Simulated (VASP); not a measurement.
# MgTiSiO5 (P1) in VASP: electric field gradients with r2SCAN

Aim: the electric field gradients of MgTiSiO5 with r2SCAN.

Program: VASP 6.6.1. These are calculated values, not measurements. Logs are shortened: lines on timing, memory, paths and dates and some standing lists are left out, and cuts for length are marked.

## 1. The cell of the first run

The typed cell holds 16 atoms: a = 5.195 Å, b = 5.431 Å, c = 7.094 Å, α = 105.23°, β = 101.98°, γ = 107.93°.

## 2. Electric field gradients, r2SCAN

POSCAR

```
MgTiSiO5
1.0
    5.1949939983      0.0000000000      0.0000000000
   -1.6723730653      5.1672396797      0.0000000000
   -1.4722937184     -2.4348271978      6.4983531078
Mg Ti Si O
2 2 2 10
Direct
    0.8399520000      0.7140530000      0.2976690000
    0.1537630000      0.3056520000      0.7375120000
    0.4868900000      0.0070280000      0.5008760000
    0.5100090000      0.9951500000      0.0021780000
    0.1888800000      0.3220510000      0.2309020000
    0.8109620000      0.6753660000      0.7449770000
    0.4738050000      0.3571490000      0.1551190000
    0.1887770000      0.1294940000      0.3797160000
    0.5316560000      0.6438640000      0.8257160000
    0.8061200000      0.8667460000      0.5952330000
    0.8011820000      0.3744280000      0.6037510000
    0.1061730000      0.7814920000      0.9335050000
    0.1921150000      0.6207650000      0.3680060000
    0.9081920000      0.2015290000      0.0260930000
    0.3983750000      0.0754470000      0.7365460000
    0.6011700000      0.9311350000      0.2402480000
```

INCAR.step1

```
SYSTEM = MgTiSiO5
PREC = Accurate ; ENCUT = 520
ISMEAR = -1 ; SIGMA = 0.02
LREAL = Auto ; LASPH = .True.
NELM = 100 ; NBANDS = 62
GGA = PE ; ALGO = Normal
EDIFF = 1E-4 ; LWAVE = .True.
LCHARG = .False.
```

INCAR.step2

```
SYSTEM = MgTiSiO5
PREC = Accurate ; ENCUT = 520
EDIFF = 1E-8 ; ISMEAR = -1
SIGMA = 0.02 ; LREAL = Auto
LASPH = .True. ; NELM = 100
ALGO = Normal ; ISIF = 2
LWAVE = .False. ; LCHARG = .False.
METAGGA = R2SCAN ; LMIXTAU = .True.
LEFG = .True. ; NBANDS = 62
ISTART = 1
```

KPOINTS

```
Automatic mesh
0
Gamma
  5 5 4
  0 0 0
```

Potentials or basis: VASP PAW PBE potentials, release 64 (Mg, Ti_sv, Si, O).

The run is started by

```sh
cat potpaw_PBE.64/Mg/POTCAR potpaw_PBE.64/Ti_sv/POTCAR potpaw_PBE.64/Si/POTCAR potpaw_PBE.64/O/POTCAR > POTCAR
cp INCAR.step1 INCAR
mpirun -np 1 vasp_std > vasp.out
cp INCAR.step2 INCAR
mpirun -np 1 vasp_std > vasp.out
```

OUTCAR:

```text
SYSTEM = MgTiSiO5
   PREC = Accurate
   ENCUT = 520
   EDIFF = 1E-8
   ISMEAR = -1
   LREAL = Auto
   LASPH = .True.
   NELM = 100
   ISIF = 2
   METAGGA = R2SCAN
   ISTART = 1

 ion  position               nearest neighbor table
   1  0.840  0.714  0.298-  16 2.01  13 2.04   7 2.07  10 2.12   8 2.25   3 3.07   3 3.11   5 3.20
                             5 3.25   6 3.27   2 3.48
   2  0.154  0.306  0.738-  15 2.04  11 2.07   9 2.07  10 2.30   8 2.53  12 2.71  14 2.72   6 3.06
                             3 3.15   3 3.19   6 3.36   6 3.37   1 3.48
   3  0.487  0.007  0.501-  15 1.80  11 1.98   8 1.99  13 2.00  16 2.04  10 2.09   1 3.07   1 3.11
                             2 3.15   2 3.19
   4  0.510  0.995  0.002-  16 1.81  12 1.94  14 1.97   9 2.04  15 2.05   7 2.07
   5  0.189  0.322  0.231-  14 1.64  13 1.65   7 1.65   8 1.67   1 3.20   1 3.25
   6  0.811  0.675  0.745-  12 1.63   9 1.65  11 1.66  10 1.67   2 3.06   1 3.27   2 3.36   2 3.37

   7  0.474  0.357  0.155-   5 1.65   4 2.07   1 2.07
   8  0.189  0.129  0.380-   5 1.67   3 1.99   1 2.25   2 2.53
   9  0.532  0.644  0.826-   6 1.65   4 2.04   2 2.07
  10  0.806  0.867  0.595-   6 1.67   3 2.09   1 2.12   2 2.30
  11  0.801  0.374  0.604-   6 1.66   3 1.98   2 2.07
  12  0.106  0.781  0.934-   6 1.63   4 1.94   2 2.71
  13  0.192  0.621  0.368-   5 1.65   3 2.00   1 2.04
  14  0.908  0.202  0.026-   5 1.64   4 1.97   2 2.72
  15  0.398  0.075  0.737-   3 1.80   2 2.04   4 2.05
  16  0.601  0.931  0.240-   4 1.81   1 2.01   3 2.04

  LATTYP: Found a triclinic cell.
 ALAT       =     7.7190414085
 B/A-ratio  =     0.9510974564
 C/A-ratio  =     1.1133827902
 COS(alpha) =     0.0006130517
 COS(beta)  =     0.5383623527
 COS(gamma) =     0.7631413392

  Lattice vectors:

 A1 = (  -3.1446667837,   2.7324124819,   6.4983531078)
 A2 = (   2.0503272146,   2.7324124819,   6.4983531078)
 A3 = (  -6.8673670636,   5.1672396797,   0.0000000000)

Analysis of symmetry for initial positions (statically):
=====================================================================
 Subroutine PRICEL returns:
 Original cell was already a primitive cell.

 Routine SETGRP: Setting up the symmetry group for a
 triclinic supercell.

 Subroutine GETGRP returns: Found  1 space group operations
 (whereof  1 operations were pure point group operations)
 out of a pool of  2 trial point group operations.

The static configuration has the point symmetry C_1 .

Analysis of symmetry for dynamics (positions and initial velocities):
=====================================================================
 Subroutine PRICEL returns:
 Original cell was already a primitive cell.

 Routine SETGRP: Setting up the symmetry group for a
 triclinic supercell.

 Subroutine GETGRP returns: Found  1 space group operations
 (whereof  1 operations were pure point group operations)
 out of a pool of  2 trial point group operations.

The dynamic configuration has the point symmetry C_1 .

 Subroutine INISYM returns: Found  1 space group operations
 (whereof  1 operations are pure point group operations),
 and found     1 'primitive' translations

----------------------------------------------------------------------------------------

                                     Primitive cell

  volume of cell :     174.4404

  direct lattice vectors                    reciprocal lattice vectors
     5.194993998  0.000000000  0.000000000     0.192493004  0.062300210  0.066954885
    -1.672373065  5.167239680  0.000000000     0.000000000  0.193526924  0.072511390
    -1.472293718 -2.434827198  6.498353108     0.000000000  0.000000000  0.153885143

  length of vectors
     5.194993998  5.431132256  7.093985156     0.213114592  0.206665362  0.153885143

  position of ions in fractional coordinates (direct lattice)
     0.839952000  0.714053000  0.297669000
     0.153763000  0.305652000  0.737512000
     0.486890000  0.007028000  0.500876000
[... 109 lines left out ...]
   NFREE  =      0    steps in history (QN), initial steepest desc. (CG)
   ISIF   =      2    stress and relaxation
   ISYM   =      2    0-nonsym 1-usesym 2-fastsym
   POTIM  = 0.5000    time-step for ionic-motion
   TEBEG  =    0.0;   TEEND  =   0.0 temperature during run
   PSTRESS=    0.0 pullay stress
   NELECT =      96.0000    total number of electrons
   NUPDOWN=      -1.0000    fix difference up-down
   EMIN   =  10.00;   EMAX   =-10.00  energy-range for DOS
   EFERMI =   0.00;   METHOD = LEGACY
   ISMEAR =    -1;   SIGMA  =   0.02  broadening in eV -4-tet -1-fermi 0-gaus
   EFERMI_NEDOS =   21; number of points for ismear=-14 and -15
   IALGO  =     38    algorithm
   IMIX   =      4    mixing-type and parameters
     AMIX     =   0.40;   BMIX     =  1.00
     AMIX_MAG =   1.60;   BMIX_MAG =  1.00
  volume/ion in A,a.u.               =      10.90        73.57
  Fermi-wavevector in a.u.,A,eV,Ry     =   1.341579  2.535217 24.488231  1.799834
  Thomas-Fermi vector in A             =   2.469801
   LORBIT       =      0    0 simple, 1 ext, 2 COOP (PROOUT), +10 PAW based schemes
   METAGGA = R2SCAN    functional components
   LHFCALC =     F    Hartree Fock is set to
   AEXX    =    0.0000 exact exchange contribution
   IVDW    =     0    specifies the selected vdW correction
   LEPSILON=     F    determine dielectric tensor
   LRPA    =     F    only Hartree local field effects (RPA)
 non-spin polarized calculation
  energy-cutoff  :      520.00
  volume of cell :      174.44
 maximum number of plane-waves:      4715
   NGX = 19   NGY = 21   NGZ = 27

 number of electron      96.0000006 magnetization

 Free energy of the ion-electron system (eV)
  ---------------------------------------------------
  ext. energy  EPLUGINS =         0.00000000
  ---------------------------------------------------
  free energy    TOTEN  =      -161.39164379 eV

  energy without entropy =     -161.39164379  energy(sigma->0) =     -161.39164379

 E-fermi :   3.2374     XC(G=0): -11.1358

 val. band max:        2.7969469525   @ k =   0.0000   0.0000   0.5000
 cond. band min:       6.1834026144   @ k =   0.0000   0.0000   0.0000
 fundamental gap:      3.3864556619
 Fermi energy:         3.2373808950

 k-point     1 :       0.0000    0.0000    0.0000
  band No.  band energies     occupation
      1     -55.8026      2.00000
      2     -55.5417      2.00000
      3     -31.0699      2.00000
      4     -30.9913      2.00000
      5     -30.9763      2.00000
      6     -30.7581      2.00000
[... 1501 lines left out ...]
     59      10.8289      0.00000
     60      11.5913      0.00000

 [... further k-points ...]

 [bands above 60 left out]

------------------------ aborting loop because EDIFF is reached ----------------------------------------

  FORCE on cell =-STRESS in cart. coord.  units (eV):
  Direction    XX          YY          ZZ          XY          YZ          ZX
  --------------------------------------------------------------------------------------
  -------------------------------------------------------------------------------------
  Total       -6.5328889     -5.8984276     -5.9074006      0.2525728      0.0966869     -0.1848263
  in kB      -60.0024371    -54.1751189    -54.2575327      2.3197978      0.8880375     -1.6975687
  external PRESSURE =     -56.1450296 kB  Pullay stress =       0.0000000 kB

 VOLUME and BASIS-vectors are now :
 -----------------------------------------------------------------------------
  energy-cutoff  :      520.00
  volume of cell :      174.44
      direct lattice vectors                 reciprocal lattice vectors
     5.194993998  0.000000000  0.000000000     0.192493004  0.062300210  0.066954885
    -1.672373065  5.167239680  0.000000000     0.000000000  0.193526924  0.072511390
    -1.472293718 -2.434827198  6.498353108     0.000000000  0.000000000  0.153885143

 POSITION                                       TOTAL-FORCE (eV/Angst)
 -----------------------------------------------------------------------------------
      2.73113      2.96491      1.93436        -0.062976      0.064408      0.030716
     -0.79820     -0.21634      4.79261         0.064026     -0.057242     -0.110757
      1.78020     -1.18323      3.25487         0.073964      0.038077     -0.057067
      0.98202      5.13688      0.01415        -0.019545      0.003673     -0.072691
      0.10269      1.10191      1.50048        -0.070345      0.050943      0.003697
      1.98665      1.67589      4.84112         0.055087     -0.080713      0.003943
[... 8 lines left out ...]
      0.85897     -1.40351      4.78634         0.001361     -0.019417      0.020778
      1.21215      4.22644      1.56122        -0.009121     -0.020690      0.040697
 -----------------------------------------------------------------------------------
    total drift:                               -0.023405      0.021146     -0.008151

  FREE ENERGIE OF THE ION-ELECTRON SYSTEM (eV)
  ---------------------------------------------------
  free  energy   TOTEN  =      -161.3916437904 eV

  energy  without entropy=     -161.3916437904  energy(sigma->0) =     -161.39164379

 Electric field gradients (V/A^2)
---------------------------------------------------------------------
 ion       V_xx      V_yy      V_zz      V_xy      V_xz      V_yz
---------------------------------------------------------------------
   1     -13.686    -0.292    13.979     8.911   -10.165    -3.513
   2     -16.894    -3.818    20.712     6.433   -12.864    -3.773
   3      12.547    25.855   -38.403   -20.409    42.455    -8.099
   4       6.901    14.837   -21.738   -22.868   -22.007    30.282
   5      -7.816    10.295    -2.479     6.506    -5.536     1.370
   6     -15.218    12.305     2.913     4.503    -6.875     4.578
[... 8 lines left out ...]
  15       0.682    -4.714     4.031   -11.314    -0.992   -10.452
  16       2.133    -6.823     4.690    -7.582   -11.715    -7.872
---------------------------------------------------------------------

 Electric field gradients after diagonalization (V/A^2)
 (convention: |V_zz| > |V_xx| > |V_yy|)
----------------------------------------------------------------------
 ion       V_xx      V_yy      V_zz     asymmetry (V_yy - V_xx)/ V_zz
----------------------------------------------------------------------
   1      19.370     0.566   -19.936       0.943
   2     -22.293    -3.443    25.736       0.732
   3      53.652     8.896   -62.548       0.716
   4     -40.646   -12.163    52.809       0.539
   5      12.401     0.591   -12.992       0.909
   6      14.269     4.335   -18.604       0.534
[... 8 lines left out ...]
  15      14.090     3.385   -17.476       0.613
  16      15.234     3.301   -18.535       0.644
----------------------------------------------------------------------

           NMR quadrupolar parameters

 Cq : quadrupolar parameter    Cq=e*Q*V_zz/h
 eta: asymmetry parameters     (V_yy - V_xx)/ V_zz
 Q  : nuclear electric quadrupole moment in mb (millibarn)
----------------------------------------------------------------------
 ion       Cq(MHz)       eta       Q (mb)
----------------------------------------------------------------------
   1      -0.048       0.943       1.000
   2       0.062       0.732       1.000
   3      -0.151       0.716       1.000
   4       0.128       0.539       1.000
   5      -0.031       0.909       1.000
   6      -0.045       0.534       1.000
[... 8 lines left out ...]
  15      -0.042       0.613       1.000
  16      -0.045       0.644       1.000
----------------------------------------------------------------------
```

It took 24 min on 1 thread of Intel Xeon 6975P-C (Granite Rapids), shared host; peak memory 0.52 GiB.

Results:

```yaml
Free_energy: -161.3916 eV
Pressure: -5.6 GPa
Largest_force: 0.352 eV/Å
Band_gap_on_the_k_mesh: 3.39 eV (least direct gap 3.39 eV)
Largest_electric_field_gradient_by_atom: Mg -19.9, +25.7; Ti -62.5, +52.8; Si -13.0, -18.6; O -51.0, +56.5, +51.6, +52.6, +49.9, +49.0, +54.9, +45.1, -17.5, -18.5 V/Å²
```

Forces on the atoms (eV/Å):
```
Mg  -0.063  0.064  0.031
Mg   0.064 -0.057 -0.111
Ti   0.074  0.038 -0.057
Ti  -0.020  0.004 -0.073
Si  -0.070  0.051  0.004
Si   0.055 -0.081  0.004
O   -0.182 -0.109  0.076
O    0.063  0.145 -0.123
O    0.262  0.134 -0.068
O   -0.067 -0.177  0.086
O   -0.157  0.064  0.212
O   -0.171  0.097 -0.212
O    0.111 -0.066 -0.158
O    0.108 -0.065  0.329
O    0.001 -0.019  0.021
O   -0.009 -0.021  0.041
```

Electric field gradients, principal values (V/Å²):
| atom | least | middle | greatest (by size) |
| --- | --- | --- | --- |
| 1 Mg | 0.566 | 19.370 | -19.936 |
| 2 Mg | -3.443 | -22.293 | 25.736 |
| 3 Ti | 8.896 | 53.652 | -62.548 |
| 4 Ti | -12.163 | -40.646 | 52.809 |
| 5 Si | 0.591 | 12.401 | -12.992 |
| 6 Si | 4.335 | 14.269 | -18.604 |
| 7 O | 0.838 | 50.186 | -51.024 |
| 8 O | -18.623 | -37.869 | 56.492 |
| 9 O | -0.650 | -50.929 | 51.579 |
| 10 O | -22.580 | -30.004 | 52.584 |
| 11 O | -3.432 | -46.471 | 49.903 |
| 12 O | -21.859 | -27.094 | 48.954 |
| 13 O | -3.149 | -51.798 | 54.947 |
| 14 O | -9.524 | -35.535 | 45.058 |
| 15 O | 3.385 | 14.090 | -17.476 |
| 16 O | 3.301 | 15.234 | -18.535 |

Caveat: the cell stands under tension; without QUAD_EFG the Cq values of the log hold for a quadrupole moment of 1 mb, not for the nuclei; the PAW data sets were made with another functional, which shifts forces and pressure a little. A k mesh can miss the band edges.
